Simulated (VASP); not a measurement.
# LuGa5Co (P4/mmm) in VASP: single point with PBEsol

Aim: the single point of LuGa5Co with PBEsol.

Everything below comes from runs of VASP 6.6.1. Logs are shortened: lines on timing, memory, paths and dates and some standing lists are left out, and cuts for length are marked.

## Step 1: The cell of the first run

Symmetry: P4/mmm, No. 123, tetragonal system. Conventional cell: a = 4.119 Å, b = 4.119 Å, c = 6.641 Å, α = 90.00°, β = 90.00°, γ = 90.00°. Lu (site symmetry 4/mmm) has 12 Ga at 2.90 to 2.91 Å and 2 Co at 3.32 Å within 3.8 Å. Ga (site symmetry 2mm) has 2 Co at 2.42 Å and 7 Ga at 2.56 to 2.91 Å and 2 Lu at 2.90 Å within 3.2 Å. Within 3.8 Å of Ga (site symmetry 4/mmm) lie 8 Ga at 2.90 Å and 4 Lu at 2.91 Å. Co (site symmetry 4/mmm) has 8 Ga at 2.42 Å and 2 Lu at 3.32 Å within 3.4 Å.

## Step 2: Single point, PBEsol

INCAR reads:

```
ALGO     = Normal         # electronic algorithm
EDIFF    = 1E-6           # SCF threshold, eV
ENCUT    = 600            # plane-wave cutoff, eV
GGA      = PS             # functional
GGA_COMPAT= F            
ISIF     = 2              # what is computed and relaxed
ISMEAR   = 0              # smearing method
LASPH    = T              # aspherical terms in the spheres
LCHARG   = T              # write CHGCAR
LELF     = T              # ELF
LREAL    = F              # projectors in reciprocal space
LVHAR    = T            
LWAVE    = F              # write WAVECAR
NBANDS   = 58             # bands
NELM     = 120            # most SCF steps
PREC     = Accurate       # precision mode
SIGMA    = 0.1            # smearing width, eV
```

KPOINTS reads:

```
k-points
0
Gamma
  8 8 6
```

POSCAR reads:

```
LuGa5Co
1.0
    4.1189119585      0.0000000000      0.0000000000
    0.0000000000      4.1189119585      0.0000000000
    0.0000000000      0.0000000000      6.6412480509
Lu Ga Co
1 5 1
Direct
    0.0000000000      0.0000000000      0.0000000000
    0.0000000000      0.5000000000      0.3074396904
    0.0000000000      0.5000000000      0.6925603096
    0.5000000000      0.0000000000      0.3074396904
    0.5000000000      0.0000000000      0.6925603096
    0.5000000000      0.5000000000      0.0000000000
    0.0000000000      0.0000000000      0.5000000000
```

Potentials or basis: VASP PAW PBE potentials, release 64 (Lu, Ga_d, Co).

Started as:

```console
$ cat potpaw_PBE.64/Lu/POTCAR potpaw_PBE.64/Ga_d/POTCAR potpaw_PBE.64/Co/POTCAR > POTCAR
$ mpirun -np 1 vasp_std > vasp.out
```

OUTCAR:

```text
EDIFF = 1E-6
   ENCUT = 600
   GGA = PS
   ISIF = 2
   ISMEAR = 0
   LASPH = T
   LREAL = F
   NELM = 120
   PREC = Accurate

 ion  position               nearest neighbor table
   1  0.000  0.000  0.000-   2 2.90   3 2.90   4 2.90   5 2.90   2 2.90   3 2.90   4 2.90   5 2.90
                             6 2.91   6 2.91   6 2.91   6 2.91   7 3.32   7 3.32
   2  0.000  0.500  0.307-   7 2.42   7 2.42   3 2.56   1 2.90   1 2.90   6 2.90   6 2.90   4 2.91
                             4 2.91   4 2.91   4 2.91
   3  0.000  0.500  0.693-   7 2.42   7 2.42   2 2.56   1 2.90   1 2.90   6 2.90   6 2.90   5 2.91
                             5 2.91   5 2.91   5 2.91
   4  0.500  0.000  0.307-   7 2.42   7 2.42   5 2.56   1 2.90   6 2.90   1 2.90   6 2.90   2 2.91
                             2 2.91   2 2.91   2 2.91
   5  0.500  0.000  0.693-   7 2.42   7 2.42   4 2.56   1 2.90   6 2.90   1 2.90   6 2.90   3 2.91
                             3 2.91   3 2.91   3 2.91
   6  0.500  0.500  0.000-   2 2.90   3 2.90   4 2.90   5 2.90   4 2.90   5 2.90   2 2.90   3 2.90
                             1 2.91   1 2.91   1 2.91   1 2.91
   7  0.000  0.000  0.500-   2 2.42   3 2.42   4 2.42   5 2.42   2 2.42   3 2.42   4 2.42   5 2.42
                             1 3.32   1 3.32

  LATTYP: Found a simple tetragonal cell.
 ALAT       =     4.1189119585
 C/A-ratio  =     1.6123792200

  Lattice vectors:

 A1 = (   4.1189119585,   0.0000000000,   0.0000000000)
 A2 = (   0.0000000000,   4.1189119585,   0.0000000000)
 A3 = (   0.0000000000,   0.0000000000,   6.6412480509)

Analysis of symmetry for initial positions (statically):
=====================================================================
 Subroutine PRICEL returns:
 Original cell was already a primitive cell.

 Routine SETGRP: Setting up the symmetry group for a
 simple tetragonal supercell.

 Subroutine GETGRP returns: Found 16 space group operations
 (whereof 16 operations were pure point group operations)
 out of a pool of 16 trial point group operations.

The static configuration has the point symmetry D_4h.

Analysis of symmetry for dynamics (positions and initial velocities):
=====================================================================
 Subroutine PRICEL returns:
 Original cell was already a primitive cell.

 Routine SETGRP: Setting up the symmetry group for a
 simple tetragonal supercell.

 Subroutine GETGRP returns: Found 16 space group operations
 (whereof 16 operations were pure point group operations)
 out of a pool of 16 trial point group operations.

The dynamic configuration has the point symmetry D_4h.

 Subroutine INISYM returns: Found 16 space group operations
 (whereof 16 operations are pure point group operations),
 and found     1 'primitive' translations

----------------------------------------------------------------------------------------

                                     Primitive cell

  volume of cell :     112.6717

  direct lattice vectors                    reciprocal lattice vectors
     4.118911959  0.000000000  0.000000000     0.242782563  0.000000000  0.000000000
     0.000000000  4.118911959  0.000000000     0.000000000  0.242782563  0.000000000
     0.000000000  0.000000000  6.641248051     0.000000000  0.000000000  0.150574108

  length of vectors
     4.118911959  4.118911959  6.641248051     0.242782563  0.242782563  0.150574108

  position of ions in fractional coordinates (direct lattice)
     0.000000000  0.000000000  0.000000000
     0.000000000  0.500000000  0.307439690
     0.000000000  0.500000000  0.692560310
     0.500000000  0.000000000  0.307439690
     0.500000000  0.000000000  0.692560310
     0.500000000  0.500000000  0.000000000
     0.000000000  0.000000000  0.500000000

  ion indices of the primitive-cell ions
   primitive index   ion index
                 1           1
                 2           2
                 3           3
                 4           4
                 5           5
                 6           6
                 7           7

----------------------------------------------------------------------------------------

 KPOINTS: k-points

Automatic generation of k-mesh.
 Grid dimensions read from file:
 generate k-points for:    8    8    6

 Generating k-lattice:

  Cartesian coordinates                     Fractional coordinates (reciprocal lattice)
     0.030347820  0.000000000  0.000000000     0.125000000  0.000000000  0.000000000
     0.000000000  0.030347820  0.000000000     0.000000000  0.125000000  0.000000000
     0.000000000  0.000000000  0.025095685     0.000000000  0.000000000  0.166666667

  Length of vectors
     0.030347820  0.030347820  0.025095685

  Shift w.r.t. Gamma in fractional coordinates (k-lattice)
     0.000000000  0.000000000  0.000000000

 Subroutine IBZKPT returns following result:
 ===========================================

 Found     60 irreducible k-points:

 Following reciprocal coordinates:
            Coordinates               Weight
  0.000000  0.000000  0.000000      1.000000
  0.125000  0.000000  0.000000      4.000000
  0.250000  0.000000  0.000000      4.000000
  0.375000  0.000000  0.000000      4.000000
  0.500000  0.000000  0.000000      2.000000
  0.125000  0.125000  0.000000      4.000000
[... 16 lines left out ...]
  0.375000  0.125000  0.166667     16.000000
  0.500000  0.125000  0.166667      8.000000
 [... further k-points ...]
   k-points           NKPTS =     60   k-points in BZ     NKDIM =     60   number of bands    NBANDS=     58
   number of dos      NEDOS =    301   number of ions     NIONS =      7
   total plane-waves  NPLWV =  69984
   dimension x,y,z NGX =    36 NGY =   36 NGZ =   54
   dimension x,y,z NGXF=    72 NGYF=   72 NGZF=  108
   ions per type =               1   5   1
   NGX,Y,Z   is equivalent  to a cutoff of  14.53, 14.53, 13.52 a.u.
   NGXF,Y,Z  is equivalent  to a cutoff of  29.06, 29.06, 27.03 a.u.
 SYSTEM =  unknown system
   PREC   = accura    normal or accurate (medium, high low for compatibility)
   ISTART =      0    job   : 0-new  1-cont  2-samecut
   ICHARG =      2    charge: 1-file 2-atom 10-const
   ISPIN  =      1    spin polarized calculation?
   LNONCOLLINEAR =      F non collinear calculations
   LSORBIT =      F    spin-orbit coupling
   LASPH  =      T    aspherical Exc in radial PAW
   ENCUT  =  600.0 eV  44.10 Ry    6.64 a.u.   8.23  8.23 13.26*2*pi/ulx,y,z
   NELM   =    120;   NELMIN=  2; NELMDL= -5     # of ELM steps
   EDIFF  = 0.1E-05   stopping-criterion for ELM
   LREAL  =      F    real-space projection
   EDIFFG = 0.1E-04   stopping-criterion for IOM
   NSW    =      0    number of steps for IOM
   IBRION =     -1    ionic relax: 0-MD 1-quasi-New 2-CG
   NFREE  =      0    steps in history (QN), initial steepest desc. (CG)
   ISIF   =      2    stress and relaxation
   ISYM   =      2    0-nonsym 1-usesym 2-fastsym
   POTIM  = 0.5000    time-step for ionic-motion
   TEBEG  =    0.0;   TEEND  =   0.0 temperature during run
   PSTRESS=    0.0 pullay stress
   NELECT =      99.0000    total number of electrons
   NUPDOWN=      -1.0000    fix difference up-down
   EMIN   =  10.00;   EMAX   =-10.00  energy-range for DOS
   EFERMI =   0.00;   METHOD = LEGACY
   ISMEAR =     0;   SIGMA  =   0.10  broadening in eV -4-tet -1-fermi 0-gaus
   EFERMI_NEDOS =   21; number of points for ismear=-14 and -15
   IALGO  =     38    algorithm
   IMIX   =      4    mixing-type and parameters
     AMIX     =   0.40;   BMIX     =  1.00
     AMIX_MAG =   1.60;   BMIX_MAG =  1.00
  volume/ion in A,a.u.               =      16.10       108.62
  Fermi-wavevector in a.u.,A,eV,Ry     =   1.568008  2.963106 33.451959  2.458650
  Thomas-Fermi vector in A             =   2.670103
   LORBIT       =      0    0 simple, 1 ext, 2 COOP (PROOUT), +10 PAW based schemes
   GGA     = PS    functional components
   LHFCALC =     F    Hartree Fock is set to
   AEXX    =    0.0000 exact exchange contribution
   IVDW    =     0    specifies the selected vdW correction
   LEPSILON=     F    determine dielectric tensor
   LRPA    =     F    only Hartree local field effects (RPA)
 non-spin polarized calculation
 Gauss-broadening in eV      SIGMA  =   0.10
  energy-cutoff  :      600.00
  volume of cell :      112.67
 maximum number of plane-waves:      3788
 NGX is ok and might be reduce to    36
   NGX = 17   NGY = 17   NGZ = 27

 number of electron      98.9999996 magnetization

 Free energy of the ion-electron system (eV)
  ---------------------------------------------------
  ext. energy  EPLUGINS =         0.00000000
  ---------------------------------------------------
  free energy    TOTEN  =       -32.85880467 eV

  energy without entropy =      -32.85017846  energy(sigma->0) =      -32.85449156

 E-fermi :   6.5189     XC(G=0): -12.1427

 val. band max:        6.4936229415   @ k =   0.3750   0.2500   0.3333
 cond. band min:       6.5316545950   @ k =   0.1250   0.0000   0.3333
 fundamental gap:      0.0380316535
 Fermi energy:         6.5189327336

 k-point     1 :       0.0000    0.0000    0.0000
  band No.  band energies     occupation
      1     -49.3966      2.00000
      2     -20.1562      2.00000
      3     -20.1346      2.00000
      4     -20.1346      2.00000
      5      -8.6452      2.00000
      6      -8.5756      2.00000
[... 50 lines left out ...]
     57       9.9899      0.00000
     58      11.3340      0.00000

 k-point     2 :       0.1250    0.0000    0.0000
  band No.  band energies     occupation
      1     -49.3964      2.00000
      2     -20.1551      2.00000
      3     -20.1443      2.00000
      4     -20.1342      2.00000
      5      -8.6361      2.00000
      6      -8.5604      2.00000
[... 50 lines left out ...]
     57      10.4205      0.00000
     58      10.8129      0.00000
[... 1279 lines left out ...]
     57      11.0024      0.00000
     58      11.0760      0.00000

 k-point    24 :       0.5000    0.1250    0.1667
  band No.  band energies     occupation
      1     -49.3955      2.00000
      2     -20.1983      2.00000
      3     -20.1482      2.00000
      4     -20.1404      2.00000
      5      -8.5651      2.00000
      6      -8.5360      2.00000
[... 50 lines left out ...]
     57      10.5688      0.00000
     58      10.8722      0.00000

 [... further k-points ...]

------------------------ aborting loop because EDIFF is reached ----------------------------------------

  FORCE on cell =-STRESS in cart. coord.  units (eV):
  Direction    XX          YY          ZZ          XY          YZ          ZX
  --------------------------------------------------------------------------------------
  -------------------------------------------------------------------------------------
  Total        0.2207067      0.2207067      0.2411591      0.0000000      0.0000000     -0.0000000
  in kB        3.1384218      3.1384218      3.4292533      0.0000000      0.0000000     -0.0000000
  external PRESSURE =       3.2353656 kB  Pullay stress =       0.0000000 kB

 VOLUME and BASIS-vectors are now :
 -----------------------------------------------------------------------------
  energy-cutoff  :      600.00
  volume of cell :      112.67
      direct lattice vectors                 reciprocal lattice vectors
     4.118911959  0.000000000  0.000000000     0.242782563  0.000000000  0.000000000
     0.000000000  4.118911959  0.000000000     0.000000000  0.242782563  0.000000000
     0.000000000  0.000000000  6.641248051     0.000000000  0.000000000  0.150574108

 POSITION                                       TOTAL-FORCE (eV/Angst)
 -----------------------------------------------------------------------------------
      0.00000      0.00000      0.00000         0.000000      0.000000     -0.000000
      0.00000      2.05946      2.04178         0.000000     -0.000000      0.013623
      0.00000      2.05946      4.59946         0.000000     -0.000000     -0.013623
      2.05946      0.00000      2.04178         0.000000      0.000000      0.013623
      2.05946      0.00000      4.59946         0.000000      0.000000     -0.013623
      2.05946      2.05946      0.00000         0.000000      0.000000     -0.000000
      0.00000      0.00000      3.32062         0.000000      0.000000     -0.000000
 -----------------------------------------------------------------------------------
    total drift:                                0.000000      0.000000      0.000000

  FREE ENERGIE OF THE ION-ELECTRON SYSTEM (eV)
  ---------------------------------------------------
  free  energy   TOTEN  =       -32.8588046669 eV

  energy  without entropy=      -32.8501784554  energy(sigma->0) =      -32.85449156
```

Wall time 16 min (1 thread of Oxide Virtual Turin-like, shared host); peak memory 0.52 GiB.

Results:

```yaml
Free_energy: -32.8588 eV
Pressure: 0.3 GPa
Largest_force: 0.014 eV/Å
Band_gap_on_the_k_mesh: zero (an odd number of electrons rules out a gap without spin polarisation)
```

Forces on the atoms (eV/Å):
```
Lu   0.000  0.000  0.000
Ga   0.000  0.000  0.014
Ga   0.000  0.000 -0.014
Ga   0.000  0.000  0.014
Ga   0.000  0.000 -0.014
Ga   0.000  0.000  0.000
Co   0.000  0.000  0.000
```

Caveat: the PAW data sets were made with another functional, which shifts forces and pressure a little; spin-orbit coupling is left out, which moves the levels of the heavy elements; the run has no spin polarisation. Spin polarisation is off, so any magnetic state and its effect on volume and gap are missing.

The gap in the log of VASP goes by the Fermi energy; the results here count the filled bands.